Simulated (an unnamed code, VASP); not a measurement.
# Cross-check of SiC (Moissanite 6O SiC) between VASP and the unnamed code, part 2 of 2

One calculation is typed for both programs; each brings its own data sets. How far apart do they land? The cell is taken from a series of runs on this material, whose earlier steps may have relaxed, scaled, displaced or heated it; both programs get it as it stands.

VASP 6.6.1 and the unnamed code.

So far. Step 2 (VASP: single point, PBE): The run ends at a pressure of 3.32 GPa, with forces up to 0.73 eV/Å.

### 6. VASP: single point, LDA

Level of this step: LDA; plane waves and PAW (Si, C) (VASP).

The same cell, functional (in two slightly different forms) and mesh now go to VASP, with its own data sets.

Input file INCAR:

```
SYSTEM = SiC
PREC = Accurate
ENCUT = 520
EDIFF = 1E-06
NELM = 120
ISMEAR = 0
SIGMA = 0.01
LREAL = .FALSE.
ALGO = Normal
GGA = PW92
NBANDS = 36
LORBIT = 11
LWAVE = .FALSE.
LCHARG = .FALSE.
ISIF = 2
LASPH = .TRUE.
GGA_COMPAT = .FALSE.
EFERMI = MIDGAP
KPAR = 2
```

Input file POSCAR:

```
SiC
1.0
    1.5389000000     -2.6675000000      0.0000000000
    1.5389000000      2.6675000000      0.0000000000
    0.0000000000      0.0000000000     15.1219000000
Si C
6 6
Direct
    0.1643000000      0.8357000000      0.8087600000
    0.8357000000      0.1643000000      0.3087600000
    0.4993000000      0.5007000000      0.9759000000
    0.5007000000      0.4993000000      0.4759000000
    0.8327000000      0.1673000000      0.6420000000
    0.1673000000      0.8327000000      0.1420000000
    0.1710000000      0.8290000000      0.6832000000
    0.8290000000      0.1710000000      0.1832000000
    0.8400000000      0.1600000000      0.5183000000
    0.1600000000      0.8400000000      0.0183000000
    0.5040000000      0.4960000000      0.8497000000
    0.4960000000      0.5040000000      0.3497000000
```

Input file KPOINTS:

```
Automatic mesh
0
Gamma
8 8 2
0 0 0
```

PAW data sets: Si and C (LDA family, release 64).

The run is started by

```sh
$ mpirun -np 2 vasp_std
```

Numbers of over 12 decimals in the logs are rounded to 6 here.

The log of the run:

```text
[banner, memory and clock lines left out]
running    2 mpi-ranks, on    1 nodes
[...]
|                                                                             |
|               ----> ADVICE to this user running VASP <----                  |
|                                                                             |
|     You enforced a specific xc type in the INCAR file but a different       |
|     [... a line on the potential file left out ...]
|     I HOPE YOU KNOW WHAT YOU ARE DOING!                                     |
|                                                                             |

 LDA part: xc-table for (Slater(with rela. corr.)+PW92), standard interpolation
 POSCAR, INCAR and KPOINTS ok, starting setup
[...]
entering main loop
       N       E                     dE             d eps       ncg     rms          rms(c)
DAV:   1     0.109855991506E+03    0.10986E+03   -0.21690E+04  3024   0.120E+03
DAV:   2    -0.100499900666E+03   -0.21036E+03   -0.19783E+03  3904   0.209E+02
DAV:   3    -0.111927219175E+03   -0.11427E+02   -0.11348E+02  3964   0.463E+01
DAV:   4    -0.112105445627E+03   -0.17823E+00   -0.17788E+00  3928   0.676E+00
[...]
DAV:  11    -0.998308276076E+02   -0.17301E-04   -0.65631E-05  3896   0.435E-02    0.268E-02
DAV:  12    -0.998308181496E+02    0.94580E-05   -0.18126E-05  3704   0.174E-02    0.130E-02
DAV:  13    -0.998308171514E+02    0.99825E-06   -0.39686E-06  3248   0.770E-03
   1 F= -.99830817E+02 E0= -.99830817E+02  d E =0.000000E+00
```

Parts of OUTCAR (step 6):

```text
  Total       -1.6961448     -4.4591722     -3.5773930      0.0000000      0.0000000      0.0000000
  in kB      -21.8888186    -57.5458012    -46.1664047      0.0000000      0.0000000      0.0000000
  external PRESSURE =     -41.8670082 kB  Pullay stress =       0.0000000 kB

 POSITION                                       TOTAL-FORCE (eV/Angst)
 -----------------------------------------------------------------------------------
      1.53890      1.79096     12.22999         0.000000     -0.638315     -0.218092
      1.53890     -1.79096      4.66904         0.000000      0.638315     -0.218092
      1.53890      0.00373     14.75746         0.000000      0.431137     -0.085151
      1.53890     -0.00373      7.19651         0.000000     -0.431137     -0.085151
      1.53890     -1.77495      9.70826         0.000000     -0.501733      0.212149
      1.53890      1.77495      2.14731         0.000000      0.501733      0.212149
      1.53890      1.75522     10.33128         0.000000      0.512360      0.213112
      1.53890     -1.75522      2.77033         0.000000     -0.512360      0.213112
      1.53890     -1.81390      7.83768         0.000000      0.585876     -0.405654
      1.53890      1.81390      0.27673         0.000000     -0.585876     -0.405654
      1.53890     -0.02134     12.84908         0.000000      0.597227      0.283637
      1.53890      0.02134      5.28813         0.000000     -0.597227      0.283637
 -----------------------------------------------------------------------------------
    total drift:                                0.000000     -0.000000      0.000211

  FREE ENERGIE OF THE ION-ELECTRON SYSTEM (eV)
  ---------------------------------------------------
  free  energy   TOTEN  =       -99.8308171514 eV

  energy  without entropy=      -99.8308171514  energy(sigma->0) =      -99.83081715

[... 2 parts as in an earlier step ...]

[... 1 further part left out ...]
[key lines of the parts left out:]
E-fermi :   9.1223
```

The run ends at a pressure of -4.19 GPa, with forces up to 0.71 eV/Å.

### 7. Comparison

What differs besides the data sets and the points named for the pairs above, as far as they apply: VASP's log shows a relativistic correction to its local exchange, the unnamed code's none. Total energies have different zeros and are not compared.

Compared:

```
              quantity  unnamed  VASP  difference
gap on the k mesh (eV)   1.832  1.826      +0.006
```

A gap on the mesh is an upper bound, since the band edges may lie between its points.

### 8. The unnamed code: single point, r2SCAN

With cell and atoms fixed, the geometry can't cause a difference; cores, projectors, grids and the points listed under the comparison can.

The cell is taken from a series of runs on this material, whose earlier steps may have relaxed, scaled, displaced or heated it; both programs get it as it stands.

Input file input.yaml:

```yaml
crystal:
  lattice:
    - [1.5389, -2.6675, 0.0]
    - [1.5389, 2.6675, 0.0]
    - [0.0, 0.0, 15.1219]
  atoms:
    - { symbol: Si, position: [0.1643, 0.8357, 0.80876] }
    - { symbol: Si, position: [0.8357, 0.1643, 0.30876] }
    - { symbol: Si, position: [0.4993, 0.5007, 0.9759] }
    - { symbol: Si, position: [0.5007, 0.4993, 0.4759] }
    - { symbol: Si, position: [0.8327, 0.1673, 0.642] }
    - { symbol: Si, position: [0.1673, 0.8327, 0.142] }
    - { symbol: C, position: [0.171, 0.829, 0.6832] }
    - { symbol: C, position: [0.829, 0.171, 0.1832] }
    - { symbol: C, position: [0.84, 0.16, 0.5183] }
    - { symbol: C, position: [0.16, 0.84, 0.0183] }
    - { symbol: C, position: [0.504, 0.496, 0.8497] }
    - { symbol: C, position: [0.496, 0.504, 0.3497] }
kpoints:
  mp_grid: { grid: [8, 8, 2] }
scf:
  occupations: { method: fixed }
hamiltonian:
  xc: r2scan
  pseudopotentials: { kind: paw }
output:
  optics:
    e_range: [0, 14]
    de: 0.05
    sigma: 0.15
    nscf_kmesh: { grid: [8, 8, 2] }
    bands: { spectra_wanted_up_to: 14 }
```

The run is started by

```sh
$ dft run input.yaml --threads 4 --pin off --max-ram 8192MiB --backend cpu --events-out ev --progress --plain --runs-dir out
```

The log of the run:

```text
[...]
Crystal: 12 atoms, lattice volume = 124.151 Å³
Basis set: ecut = 500 eV, 3199 PW (Γ), exchange–correlation on 96×96×480 points (64 copies of the dense FFT grid, shifted against one another)
Bands: 36, of which v1, the nominal top of the filled ones, is band 24 counted from 1 (23 counted from 0)
Symmetry: 4 space group operations
[...]
k-points: 42 of 128
[...]
--- Band table (eV; the first three rows and the last of 42) ---
  k-point 0: bands = [... 20 lower, 9.1760, 9.2909, 9.4051, 9.5178, 15.1450, 15.3077, 15.7502, 16.2636, ... 8 higher]
  k-point 1: bands = [... 20 lower, 9.1901, 9.1901, 9.4211, 9.4211, 15.2109, 15.2109, 15.9797, 15.9797, ... 8 higher]
  k-point 2: bands = [... 20 lower, 8.8635, 8.8681, 9.2168, 9.3498, 15.1931, 15.5387, 15.6298, 16.2235, ... 8 higher]
  k-point 41: bands = [... 20 lower, 7.6342, 7.6342, 7.9556, 7.9556, 11.8389, 11.8389, 13.2459, 13.2459, ... 8 higher]
[key lines of the parts left out:]
SCF converged after 11 iterations
Free energy (F): -5347.933549 eV
Fermi energy:    9.517828 eV
```

It took 2.5 min on 4 threads of Arm Neoverse V1, shared host; peak memory 2.2 GiB.

### 9. VASP: single point, r2SCAN

The same cell, functional and mesh now go to VASP, with its own data sets.

Input file INCAR:

```
SYSTEM = SiC
PREC = Accurate
ENCUT = 580
EDIFF = 1E-06
NELM = 120
ISMEAR = 0
SIGMA = 0.01
LREAL = .FALSE.
ALGO = Normal
METAGGA = R2SCAN
LASPH = .TRUE.
NBANDS = 36
LORBIT = 11
LWAVE = .FALSE.
LCHARG = .FALSE.
ISIF = 2
GGA_COMPAT = .FALSE.
EFERMI = MIDGAP
LMIXTAU = .TRUE.
KPAR = 2
```

POSCAR is that of step 6.

KPOINTS is that of step 6.

Potentials, in the order of the species: Si and C (PBE family, release 64).

The run is started by

```sh
$ mpirun -np 2 vasp_std
```

The log of the run:

```text
[banner, memory and clock lines left out]
running    2 mpi-ranks, on    1 nodes
[...]
[... a notice as in an earlier step ...]

 LDA part: xc-table for (None), standard interpolation
 POSCAR, INCAR and KPOINTS ok, starting setup
[...]
entering main loop
       N       E                     dE             d eps       ncg     rms          rms(c)
DAV:   1     0.106916019265E+03    0.10692E+03   -0.23941E+04  3024   0.135E+03
DAV:   2    -0.121339709561E+03   -0.22826E+03   -0.21401E+03  3884   0.225E+02
DAV:   3    -0.133716979160E+03   -0.12377E+02   -0.12283E+02  4004   0.490E+01
DAV:   4    -0.133901708122E+03   -0.18473E+00   -0.18434E+00  3864   0.684E+00
[...]
DAV:  19    -0.115899263988E+03   -0.25464E-03   -0.92346E-05  3208   0.697E-02    0.420E-03
DAV:  20    -0.115899262375E+03    0.16123E-05   -0.41036E-06  3420   0.119E-02    0.232E-03
DAV:  21    -0.115899263208E+03   -0.83222E-06   -0.93992E-07  2016   0.712E-03
   1 F= -.11589926E+03 E0= -.11589926E+03  d E =0.000000E+00
```

Parts of OUTCAR (step 9):

```text
  Total        1.2001483     -1.5710163     -0.6916562      0.0000000      0.0000000      0.0000000
  in kB       15.4879628    -20.2740306     -8.9258519      0.0000000      0.0000000      0.0000000
  external PRESSURE =      -4.5706399 kB  Pullay stress =       0.0000000 kB

 POSITION                                       TOTAL-FORCE (eV/Angst)
 -----------------------------------------------------------------------------------
      1.53890      1.79096     12.22999         0.000000     -0.666653     -0.224414
      1.53890     -1.79096      4.66904         0.000000      0.666653     -0.224414
      1.53890      0.00373     14.75746         0.000000      0.443452     -0.095619
      1.53890     -0.00373      7.19651         0.000000     -0.443452     -0.095619
      1.53890     -1.77495      9.70826         0.000000     -0.525451      0.221288
      1.53890      1.77495      2.14731         0.000000      0.525451      0.221288
      1.53890      1.75522     10.33128         0.000000      0.535668      0.220919
      1.53890     -1.75522      2.77033         0.000000     -0.535668      0.220919
      1.53890     -1.81390      7.83768         0.000000      0.613458     -0.420491
      1.53890      1.81390      0.27673         0.000000     -0.613458     -0.420491
      1.53890     -0.02134     12.84908         0.000000      0.623357      0.298318
      1.53890      0.02134      5.28813         0.000000     -0.623357      0.298318
 -----------------------------------------------------------------------------------
    total drift:                               -0.000000     -0.000000      0.000366

  FREE ENERGIE OF THE ION-ELECTRON SYSTEM (eV)
  ---------------------------------------------------
  free  energy   TOTEN  =      -115.8992632077 eV

  energy  without entropy=     -115.8992632077  energy(sigma->0) =     -115.89926321

[... 1 part as in an earlier step ...]

[... 2 further parts left out ...]
[key lines of the parts left out:]
E-fermi :   9.2600
```

The run ends at a pressure of -0.46 GPa, with forces up to 0.74 eV/Å.

### 10. Side by side

What differs besides the data sets and the points named for the pairs above, as far as they apply: VASP keeps PBE cores, the unnamed code makes them for the functional; the cutoff is 500 eV in the unnamed code and 580 eV in VASP. Total energies have different zeros and are not compared.

Compared:

```
              quantity  unnamed  VASP  difference
gap on the k mesh (eV)   2.232  2.243      -0.011
```

A gap on the mesh is an upper bound, since the band edges may lie between its points.

### 11. Summary of results

| Item | Value |
| --- | --- |
| difference in gap on the k mesh (single point, PBE) | 0.0017 eV |
| difference in gap on the k mesh (single point, LDA) | 0.0059 eV |
| difference in gap on the k mesh (single point, r2SCAN) | -0.011 eV |

In words: The difference in gap on the k mesh is -0.011 eV (single point, r2SCAN), within the 0.08 eV picked in this series as the mark of a large difference. How closely two codes agree says nothing of how well the functional describes the real material.

[Lines on the potential files, build, host, timing and source positions are cut from VASP's logs without a mark.]

[Logs are printed without paths, hosts, clocks, repeated set-up lines and the standing remarks that a program may print on its own settings, such as how far it seeks lower states.]

[Hosts, paths, dates, database ids (printed as entryN), source tags and the programs' standing remarks are cut or masked in the printed files.]

[VASP runs that did not converge can be left out without a line of their own.]
